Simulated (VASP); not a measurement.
# Gap, carriers and strain in HfS2, part 3 of 10

Wanted: where the band edges of HfS2 lie, how heavy the carriers are and how strain moves the gap. The start is a computed cell from the Materials Project.

VASP 6.6.1, plane waves and PAW; the level of theory is named at each step.

So far, least gap on mesh and path (eV): step 3 (bands on a dense mesh) 1.17.

**5. Bands with spin-orbit coupling**

This step: PBE, spin-orbit coupling; plane waves and PAW (Hf_pv, S) (VASP 6.6.1).

Spin-orbit coupling can split and shift the band edges, more so for heavy elements, so the bands are solved again with spinors.

INCAR

```
SYSTEM = HfS2
PREC = Accurate
ENCUT = 400
EDIFF = 1E-06
NELM = 100
ISMEAR = 0
SIGMA = 0.02
LREAL = .FALSE.
ALGO = Normal
GGA = PE
LNONCOLLINEAR = .TRUE.
MAGMOM = 0 0 0 0 0 0 0 0 0
NBANDS = 34
GGA_COMPAT = .FALSE.
LASPH = .TRUE.
LSORBIT = .TRUE.
LMAXMIX = 4
LORBIT = 11
LWAVE = .FALSE.
LCHARG = .FALSE.
KPAR = 4
ISIF = 2
```

POSCAR

```
HfS2
1.0
    3.6396640000      0.0000000000      0.0000000000
   -1.8198320000      3.1520420000      0.0000000000
    0.0000000000      0.0000000000      6.0555620000
Hf S
1 2
Direct
    0.0000000000      0.0000000000      0.0000000000
    0.6666670000      0.3333330000      0.7618284402
    0.3333330000      0.6666670000      0.2381715598
```

KPOINTS

```
Automatic mesh
0
Gamma
8 8 6
0 0 0
```

KPOINTS_OPT

```
Line mode
16
Line-mode
Reciprocal
  0.00000000   0.00000000   0.00000000 GAMMA
  0.50000000   0.00000000   0.00000000 M

  0.50000000   0.00000000   0.00000000 M
  0.33333333   0.33333333   0.00000000 K

  0.33333333   0.33333333   0.00000000 K
  0.00000000   0.00000000   0.00000000 GAMMA

  0.00000000   0.00000000   0.00000000 GAMMA
  0.00000000   0.00000000   0.50000000 A

  0.00000000   0.00000000   0.50000000 A
  0.50000000   0.00000000   0.50000000 L

  0.50000000   0.00000000   0.50000000 L
  0.33333333   0.33333333   0.50000000 H

  0.33333333   0.33333333   0.50000000 H
  0.00000000   0.00000000   0.50000000 A

  0.50000000   0.00000000   0.50000000 L
  0.50000000   0.00000000   0.00000000 M

  0.33333333   0.33333333   0.00000000 K
  0.33333333   0.33333333   0.50000000 H
```

Potentials, in the order of the species: Hf_pv and S (PBE family, release 64).

On the command line:

```bash
> mpirun -np 4 vasp_ncl
```

Output:

```text
[... set-up lines as in an earlier step ...]
 entering main loop
       N       E                     dE             d eps       ncg     rms          rms(c)
DAV:   1     0.989246976128E+02    0.98925E+02   -0.91569E+03  3488   0.938E+02
DAV:   2    -0.182247390451E+02   -0.11715E+03   -0.11193E+03  4380   0.245E+02
DAV:   3    -0.252807504924E+02   -0.70560E+01   -0.69961E+01  4352   0.520E+01
DAV:   4    -0.254151543847E+02   -0.13440E+00   -0.13424E+00  4520   0.842E+00
DAV:   5    -0.254179339396E+02   -0.27796E-02   -0.27786E-02  4538   0.116E+00    0.550E+01
DAV:   6    -0.236499045793E+02    0.17680E+01   -0.37222E+00  3846   0.108E+01    0.382E+01
DAV:   7    -0.235616898586E+02    0.88215E-01   -0.90933E-01  4342   0.608E+00    0.187E+01
DAV:   8    -0.235903910632E+02   -0.28701E-01   -0.14000E-01  4450   0.200E+00    0.323E+00
DAV:   9    -0.235613101035E+02    0.29081E-01   -0.88649E-02  3848   0.172E+00    0.947E-01
DAV:  10    -0.235612634842E+02    0.46619E-04   -0.15429E-02  4340   0.697E-01    0.466E-01
DAV:  11    -0.235612868701E+02   -0.23386E-04   -0.71536E-04  4108   0.157E-01    0.127E-01
DAV:  12    -0.235613064333E+02   -0.19563E-04   -0.26096E-05  4422   0.355E-02    0.643E-02
DAV:  13    -0.235613161517E+02   -0.97184E-05   -0.12029E-05  3700   0.222E-02    0.515E-02
DAV:  14    -0.235613169747E+02   -0.82302E-06   -0.87777E-06  4368   0.168E-02
   1 F= -.23561317E+02 E0= -.23561317E+02  d E =-.230685E-21  mag=    -0.0000    -0.0000    -0.0000
 Start KPOINTS_OPT (optional k-point list driver)
k-point batch [1-50\144]
       N       E                     dE             ncg
DAV:   1    -0.400493830399E+04   -0.24326E+05     3640
DAV:   2    -0.949087332850E+04   -0.54859E+04     4380
DAV:   3    -0.981944710351E+04   -0.32857E+03     4378
DAV:   4    -0.982634442325E+04   -0.68973E+01     4338
DAV:   5    -0.982652012700E+04   -0.17570E+00     4420
DAV:   6    -0.982652537689E+04   -0.52499E-02     4402
DAV:   7    -0.982652556744E+04   -0.19055E-03     4436
DAV:   8    -0.982652557610E+04   -0.86605E-05     3680
DAV:   9    -0.982652557659E+04   -0.48619E-06     3002
[...]
k-point batch [101-144\144]
       N       E                     dE             ncg
DAV:   1     0.549987418332E+03   -0.29052E+05     3272
DAV:   2    -0.419072301360E+04   -0.47407E+04     3800
DAV:   3    -0.446570938166E+04   -0.27499E+03     3824
DAV:   4    -0.447127689402E+04   -0.55675E+01     3888
DAV:   5    -0.447140893355E+04   -0.13204E+00     3802
DAV:   6    -0.447141313630E+04   -0.42028E-02     3916
DAV:   7    -0.447141327926E+04   -0.14296E-03     3784
DAV:   8    -0.447141328565E+04   -0.63848E-05     3198
DAV:   9    -0.447141328603E+04   -0.38625E-06     2488
```

Elapsed: 2.4 min, on 4 MPI ranks of Intel Xeon Platinum 8488C (Sapphire Rapids), shared host; peak memory 1.6 GiB.

From OUTCAR (step 5):

```text
   k-points           NKPTS =     50   k-points in BZ     NKDIM =     50   number of bands    NBANDS=     34

   NELECT =      22.0000    total number of electrons

 E-fermi :   3.0363

 k-point     1 :       0.0000    0.0000    0.0000
  band No.  band energies     occupation
    ...
     18       2.7195      1.00000
     19       2.8690      1.00000
     20       2.8690      1.00000
     21       2.9108      1.00000
     22       2.9108      1.00000
     23       4.8570      0.00000
     24       4.8570      0.00000
     25       4.9021      0.00000
     26       4.9021      0.00000
     27       5.5739      0.00000
    ...

  Total        0.1557535      0.1557535      0.4216624      0.0000000      0.0000000      0.0000000
  in kB        3.5920353      3.5920365      9.7245096      0.0000000      0.0000000      0.0000000
  external PRESSURE =       5.6361938 kB  Pullay stress =       0.0000000 kB

 POSITION                                       TOTAL-FORCE (eV/Angst)
 -----------------------------------------------------------------------------------
      0.00000      0.00000      0.00000        -0.000000      0.000000      0.000000
      1.81983      1.05068      4.61330        -0.000000      0.000000      0.000733
     -0.00000      2.10136      1.44226         0.000000     -0.000000     -0.000733
 -----------------------------------------------------------------------------------
    total drift:                                0.000000     -0.000000      0.000000

  FREE ENERGIE OF THE ION-ELECTRON SYSTEM (eV)
  ---------------------------------------------------
  free  energy   TOTEN  =       -23.5613169747 eV

  energy  without entropy=      -23.5613169747  energy(sigma->0) =      -23.56131697

 Spin-Orbit-Coupling matrix elements
 Ion:    1  E_soc:     -1.2847287
 Ion:    2  E_soc:     -0.0030413
 Ion:    3  E_soc:     -0.0030413

 magnetization (x)
# of ion       s       p       d       tot
------------------------------------------
    1        0.000   0.000   0.000   0.000
    2        0.000   0.000   0.000   0.000
    3        0.000   0.000   0.000   0.000
--------------------------------------------------
tot          0.000   0.000   0.000   0.000

 magnetization (y)
# of ion       s       p       d       tot
------------------------------------------
    1        0.000   0.000   0.000   0.000
    2        0.000  -0.000   0.000  -0.000
    3       -0.000   0.000   0.000  -0.000
--------------------------------------------------
tot         -0.000  -0.000   0.000  -0.000

 magnetization (z)
# of ion       s       p       d       tot
------------------------------------------
    1        0.000   0.000   0.000   0.000
    2        0.000   0.000   0.000   0.000
    3        0.000   0.000   0.000   0.000
--------------------------------------------------
tot          0.000   0.000   0.000   0.000

[... 7 parts as in an earlier step ...]

[... 9 further parts left out ...]
```

Numbers from this step:

```
SCF cycles                        : 14
bands                             : 34
free energy (TOTEN)               : -23.56 eV
Fermi energy                      : 3.036 eV
pressure                          : 0.5636 GPa
least gap on mesh and path        : 1.113 eV
least direct gap on mesh and path : 1.901 eV
valence top at k                  : 0, 0, 0
```

The spin moment in the PAW sphere vanishes on all atoms.

On-site spin-orbit energy by atom:

| atom | on-site spin-orbit energy (eV) |
| --- | --- |
| Hf1 | -1.28 |
| S2 | 0.00 |
| S3 | 0.00 |

Electronic bands along the path, in eV, zero at the valence-band top; v1 is the highest filled band, c1 the lowest empty one:

| point | v4 | v3 | v2 | v1 | c1 | c2 | c3 | c4 |
| --- | --- | --- | --- | --- | --- | --- | --- | --- |
| Γ | -0.04 | -0.04 | 0.00 | 0.00 | 1.95 | 1.95 | 1.99 | 1.99 |
| 0.53 of the way | -1.05 | -1.05 | -0.53 | -0.53 | 1.59 | 1.59 | 3.26 | 3.26 |
| M | -1.81 | -1.81 | -1.23 | -1.23 | 1.26 | 1.26 | 3.89 | 3.89 |
| 0.53 of the way | -2.15 | -2.15 | -1.59 | -1.59 | 2.19 | 2.19 | 3.62 | 3.62 |
| K | -2.05 | -2.05 | -1.62 | -1.62 | 2.59 | 2.59 | 3.55 | 3.55 |
| 0.47 of the way | -1.73 | -1.73 | -0.63 | -0.63 | 2.23 | 2.23 | 2.82 | 2.82 |
| Γ | -0.04 | -0.04 | 0.00 | 0.00 | 1.95 | 1.95 | 1.99 | 1.99 |
| 0.47 of the way | -0.17 | -0.17 | -0.04 | -0.04 | 1.95 | 1.95 | 1.98 | 1.98 |
| A | -0.22 | -0.22 | -0.10 | -0.10 | 1.94 | 1.94 | 1.96 | 1.96 |
| 0.47 of the way | -0.96 | -0.96 | -0.76 | -0.76 | 1.62 | 1.62 | 3.14 | 3.14 |
| L | -1.12 | -1.12 | -0.87 | -0.87 | 1.11 | 1.11 | 3.90 | 3.90 |
| 0.47 of the way | -1.80 | -1.80 | -1.17 | -1.17 | 1.82 | 1.82 | 3.70 | 3.70 |
| H | -1.81 | -1.81 | -1.80 | -1.80 | 2.74 | 2.74 | 3.27 | 3.27 |
| 0.53 of the way | -1.54 | -1.54 | -0.74 | -0.74 | 2.34 | 2.34 | 2.47 | 2.47 |
| A | -0.22 | -0.22 | -0.10 | -0.10 | 1.94 | 1.94 | 1.96 | 1.96 |
| jump to L | -1.12 | -1.12 | -0.87 | -0.87 | 1.11 | 1.11 | 3.90 | 3.90 |
| 0.53 of the way | -1.42 | -1.42 | -1.12 | -1.12 | 1.21 | 1.21 | 3.89 | 3.89 |
| M | -1.81 | -1.81 | -1.23 | -1.23 | 1.26 | 1.26 | 3.89 | 3.89 |
| jump to K | -2.05 | -2.05 | -1.62 | -1.62 | 2.59 | 2.59 | 3.55 | 3.55 |
| 0.47 of the way | -1.94 | -1.94 | -1.80 | -1.80 | 2.66 | 2.66 | 3.42 | 3.42 |
| H | -1.81 | -1.81 | -1.80 | -1.80 | 2.74 | 2.74 | 3.27 | 3.27 |

Of the projections kept (Hf, S), the largest for each band there; the rest of the weight can lie on other orbitals:

| point | v4 | v3 | v2 | v1 | c1 | c2 | c3 | c4 |
| --- | --- | --- | --- | --- | --- | --- | --- | --- |
| Γ | S 0.96 | S 0.96 | S 0.94 | S 0.94 | Hf 0.98 | Hf 0.98 | Hf 0.97 | Hf 0.97 |
| M | S 0.85 | S 0.85 | S 0.83 | S 0.83 | Hf 0.79 | Hf 0.79 | Hf 0.99 | Hf 0.99 |
| K | S 0.72 | S 0.72 | S 0.77 | S 0.77 | Hf 0.98 | Hf 0.98 | Hf 0.78 | Hf 0.78 |
| Γ | S 0.96 | S 0.96 | S 0.94 | S 0.94 | Hf 0.98 | Hf 0.98 | Hf 0.97 | Hf 0.97 |
| A | S 0.93 | S 0.93 | S 0.94 | S 0.94 | Hf 0.98 | Hf 0.98 | Hf 0.97 | Hf 0.97 |
| L | S 0.81 | S 0.81 | S 0.86 | S 0.86 | Hf 0.85 | Hf 0.85 | Hf 0.99 | Hf 0.99 |

**6. Effective masses with spin-orbit coupling**

The masses are taken again with the coupling, at the edges of the step before.

Changes to INCAR since step 5:

```diff
@@ -3,3 +3,3 @@
 ENCUT = 400
-EDIFF = 1E-06
+EDIFF = 1E-08
 NELM = 100
@@ -21,2 +21 @@
 KPAR = 4
-ISIF = 2
```

POSCAR is that of step 5.

KPOINTS is that of step 5.

KPOINTS_OPT

```
points round the band edges
26
Reciprocal
  0.0000000000   0.0000000000   0.0000000000 1
  0.5000000000  -0.0000000000   0.5000000000 1
 -0.0046341641   0.0023170821   0.0000000000 1
  0.0046341641  -0.0023170821   0.0000000000 1
  0.0000000000  -0.0040133045   0.0000000000 1
  0.0000000000   0.0040133045   0.0000000000 1
  0.0000000000   0.0000000000  -0.0077101810 1
  0.0000000000   0.0000000000   0.0077101810 1
 -0.0173781155   0.0086890578   0.0000000000 1
  0.0173781155  -0.0086890578   0.0000000000 1
  0.0000000000  -0.0150498920   0.0000000000 1
  0.0000000000   0.0150498920   0.0000000000 1
  0.0000000000   0.0000000000  -0.0289131788 1
  0.0000000000   0.0000000000   0.0289131788 1
  0.4953658359   0.0023170821   0.5000000000 1
  0.5046341641  -0.0023170821   0.5000000000 1
  0.5000000000  -0.0040133045   0.5000000000 1
  0.5000000000   0.0040133045   0.5000000000 1
  0.5000000000   0.0000000000   0.4922898190 1
  0.5000000000   0.0000000000   0.5077101810 1
  0.4826218845   0.0086890578   0.5000000000 1
  0.5173781155  -0.0086890578   0.5000000000 1
  0.5000000000  -0.0150498920   0.5000000000 1
  0.5000000000   0.0150498920   0.5000000000 1
  0.5000000000   0.0000000000   0.4710868212 1
  0.5000000000   0.0000000000   0.5289131788 1
```

On the command line:

```bash
> mpirun -np 4 vasp_ncl
```

Output:

```text
[... set-up lines as in an earlier step ...]
 entering main loop
       N       E                     dE             d eps       ncg     rms          rms(c)
[... 12 cycles as in an earlier step ...]
DAV:  13    -0.235613161517E+02   -0.97184E-05   -0.12029E-05  3708   0.222E-02    0.515E-02
DAV:  14    -0.235613169747E+02   -0.82299E-06   -0.87778E-06  4368   0.168E-02    0.944E-03
DAV:  15    -0.235613179172E+02   -0.94253E-06   -0.17152E-06  4032   0.823E-03    0.419E-03
DAV:  16    -0.235613180201E+02   -0.10292E-06   -0.92905E-08  4240   0.176E-03    0.236E-03
DAV:  17    -0.235613180667E+02   -0.46537E-07   -0.79859E-09  3328   0.493E-04    0.150E-03
DAV:  18    -0.235613181040E+02   -0.37311E-07   -0.13629E-08  3394   0.640E-04    0.738E-04
DAV:  19    -0.235613180970E+02    0.69720E-08   -0.68024E-10  2430   0.173E-04
   1 F= -.23561318E+02 E0= -.23561318E+02  d E =-.617292E-21  mag=    -0.0000    -0.0000    -0.0000
 Start KPOINTS_OPT (optional k-point list driver)
k-point batch [1-26\26]
       N       E                     dE             ncg
DAV:   1    -0.181728962598E+04   -0.10596E+05     1872
DAV:   2    -0.466854491661E+04   -0.28513E+04     2306
DAV:   3    -0.485504767370E+04   -0.18650E+03     2154
DAV:   4    -0.485998006709E+04   -0.49324E+01     2298
DAV:   5    -0.486010387317E+04   -0.12381E+00     2306
DAV:   6    -0.486010797664E+04   -0.41035E-02     2412
DAV:   7    -0.486010811503E+04   -0.13839E-03     2360
DAV:   8    -0.486010812122E+04   -0.61876E-05     2382
DAV:   9    -0.486010812157E+04   -0.35045E-06     2166
DAV:  10    -0.486010812158E+04   -0.16053E-07     1750
DAV:  11    -0.486010812158E+04   -0.15316E-08     1586
```

The job ended after 97 s (4 MPI ranks; peak memory 1.6 GiB).

OUTCAR, selected parts (step 6):

```text
   NELECT =      22.0000    total number of electrons

 E-fermi :   3.0350

 k-point     1 :       0.0000    0.0000    0.0000
  band No.  band energies     occupation
    ...
     18       2.7197      1.00000
     19       2.8692      1.00000
     20       2.8692      1.00000
     21       2.9110      1.00000
     22       2.9110      1.00000
     23       4.8573      0.00000
     24       4.8573      0.00000
     25       4.9024      0.00000
     26       4.9024      0.00000
     27       5.5742      0.00000
    ...

  Total        0.1573989      0.1573990      0.4224104      0.0000000     -0.0000000      0.0000000
  in kB        3.6299833      3.6299845      9.7417609      0.0000000     -0.0000000      0.0000000
  external PRESSURE =       5.6672429 kB  Pullay stress =       0.0000000 kB

 POSITION                                       TOTAL-FORCE (eV/Angst)
 -----------------------------------------------------------------------------------
      0.00000      0.00000      0.00000         0.000000      0.000000      0.000000
      1.81983      1.05068      4.61330        -0.000000      0.000000      0.001349
     -0.00000      2.10136      1.44226         0.000000     -0.000000     -0.001349
 -----------------------------------------------------------------------------------
    total drift:                                0.000000     -0.000000     -0.000000

  FREE ENERGIE OF THE ION-ELECTRON SYSTEM (eV)
  ---------------------------------------------------
  free  energy   TOTEN  =       -23.5613180970 eV

  energy  without entropy=      -23.5613180970  energy(sigma->0) =      -23.56131810

 Spin-Orbit-Coupling matrix elements
 Ion:    1  E_soc:     -1.2847098
 Ion:    2  E_soc:     -0.0030412
 Ion:    3  E_soc:     -0.0030412

 magnetization (x)
# of ion       s       p       d       tot
------------------------------------------
    1       -0.000   0.000   0.000   0.000
    2       -0.000   0.000   0.000  -0.000
    3        0.000  -0.000   0.000  -0.000
--------------------------------------------------
tot         -0.000  -0.000   0.000  -0.000

 magnetization (y)
# of ion       s       p       d       tot
------------------------------------------
    1       -0.000   0.000   0.000  -0.000
    2        0.000   0.000   0.000   0.000
    3        0.000   0.000   0.000   0.000
--------------------------------------------------
tot         -0.000   0.000   0.000  -0.000

 magnetization (z)
# of ion       s       p       d       tot
------------------------------------------
    1        0.000  -0.000   0.000   0.000
    2        0.000   0.000   0.000   0.000
    3        0.000   0.000   0.000   0.000
--------------------------------------------------
tot          0.000  -0.000   0.000   0.000

[... 9 parts as in an earlier step ...]

[... 8 further parts left out ...]
```

Numbers from this step:

- SCF cycles: 19
- Fermi energy: 3.035 eV
- pressure: 0.5667 GPa

The spin moment in the PAW sphere vanishes on all atoms.

On-site spin-orbit energy by atom:

| atom | on-site spin-orbit energy (eV) |
| --- | --- |
| Hf1 | -1.28 |
| S2 | 0.00 |
| S3 | 0.00 |

Central differences; holes have negative curvature. Effective masses along the Cartesian axes:

| edge | band from the gap | direction | step (Å⁻¹) | mass (electron masses) |
| --- | --- | --- | --- | --- |
| VBM | -1 | x | 0.008 | -0.2401 |
| VBM | -2 | x | 0.008 | -0.2401 |
| VBM | -3 | x | 0.008 | -0.9075 |
| VBM | -4 | x | 0.008 | -0.9075 |
| VBM | -1 | y | 0.008 | -0.2401 |
| VBM | -2 | y | 0.008 | -0.24 |
| VBM | -3 | y | 0.008 | -0.9076 |
| VBM | -4 | y | 0.008 | -0.9076 |
| VBM | -1 | z | 0.008 | -4.263 |
| VBM | -2 | z | 0.008 | -4.262 |
| VBM | -3 | z | 0.008 | -0.4029 |
| VBM | -4 | z | 0.008 | -0.4029 |
| VBM | -1 | x | 0.03 | -0.2506 |
| VBM | -2 | x | 0.03 | -0.2506 |
| VBM | -3 | x | 0.03 | -0.8981 |
| VBM | -4 | x | 0.03 | -0.8981 |
| VBM | -1 | y | 0.03 | -0.2507 |
| VBM | -2 | y | 0.03 | -0.2507 |
| VBM | -3 | y | 0.03 | -0.8988 |
| VBM | -4 | y | 0.03 | -0.8988 |
| VBM | -1 | z | 0.03 | -4.316 |
| VBM | -2 | z | 0.03 | -4.316 |
| VBM | -3 | z | 0.03 | -0.4163 |
| VBM | -4 | z | 0.03 | -0.4163 |
| CBM | 1 | x | 0.008 | 0.709 |
| CBM | 2 | x | 0.008 | 0.7091 |
| CBM | 1 | y | 0.008 | 0.3233 |
| CBM | 2 | y | 0.008 | 0.3233 |
| CBM | 1 | z | 0.008 | 1.816 |
| CBM | 2 | z | 0.008 | 1.816 |
| CBM | 1 | x | 0.03 | 0.7096 |
| CBM | 2 | x | 0.03 | 0.7096 |
| CBM | 1 | y | 0.03 | 0.3251 |
| CBM | 2 | y | 0.03 | 0.3251 |
| CBM | 1 | z | 0.03 | 1.825 |
| CBM | 2 | z | 0.03 | 1.825 |

(Continued in part 4 of 10.)

[Lines on the potential files, build, host, timing and source positions are cut from VASP's logs without a mark.]

[Logs are printed without paths, hosts, clocks, repeated set-up lines and the standing remarks that a program may print on its own settings, such as how far it seeks lower states.]

[Hosts, paths, dates, database ids (printed as entryN), source tags and the programs' standing remarks are cut or masked in the printed files.]

[In band tables of VASP the shares of atoms and orbitals are scaled to a sum of 1 inside the atoms' spheres.]
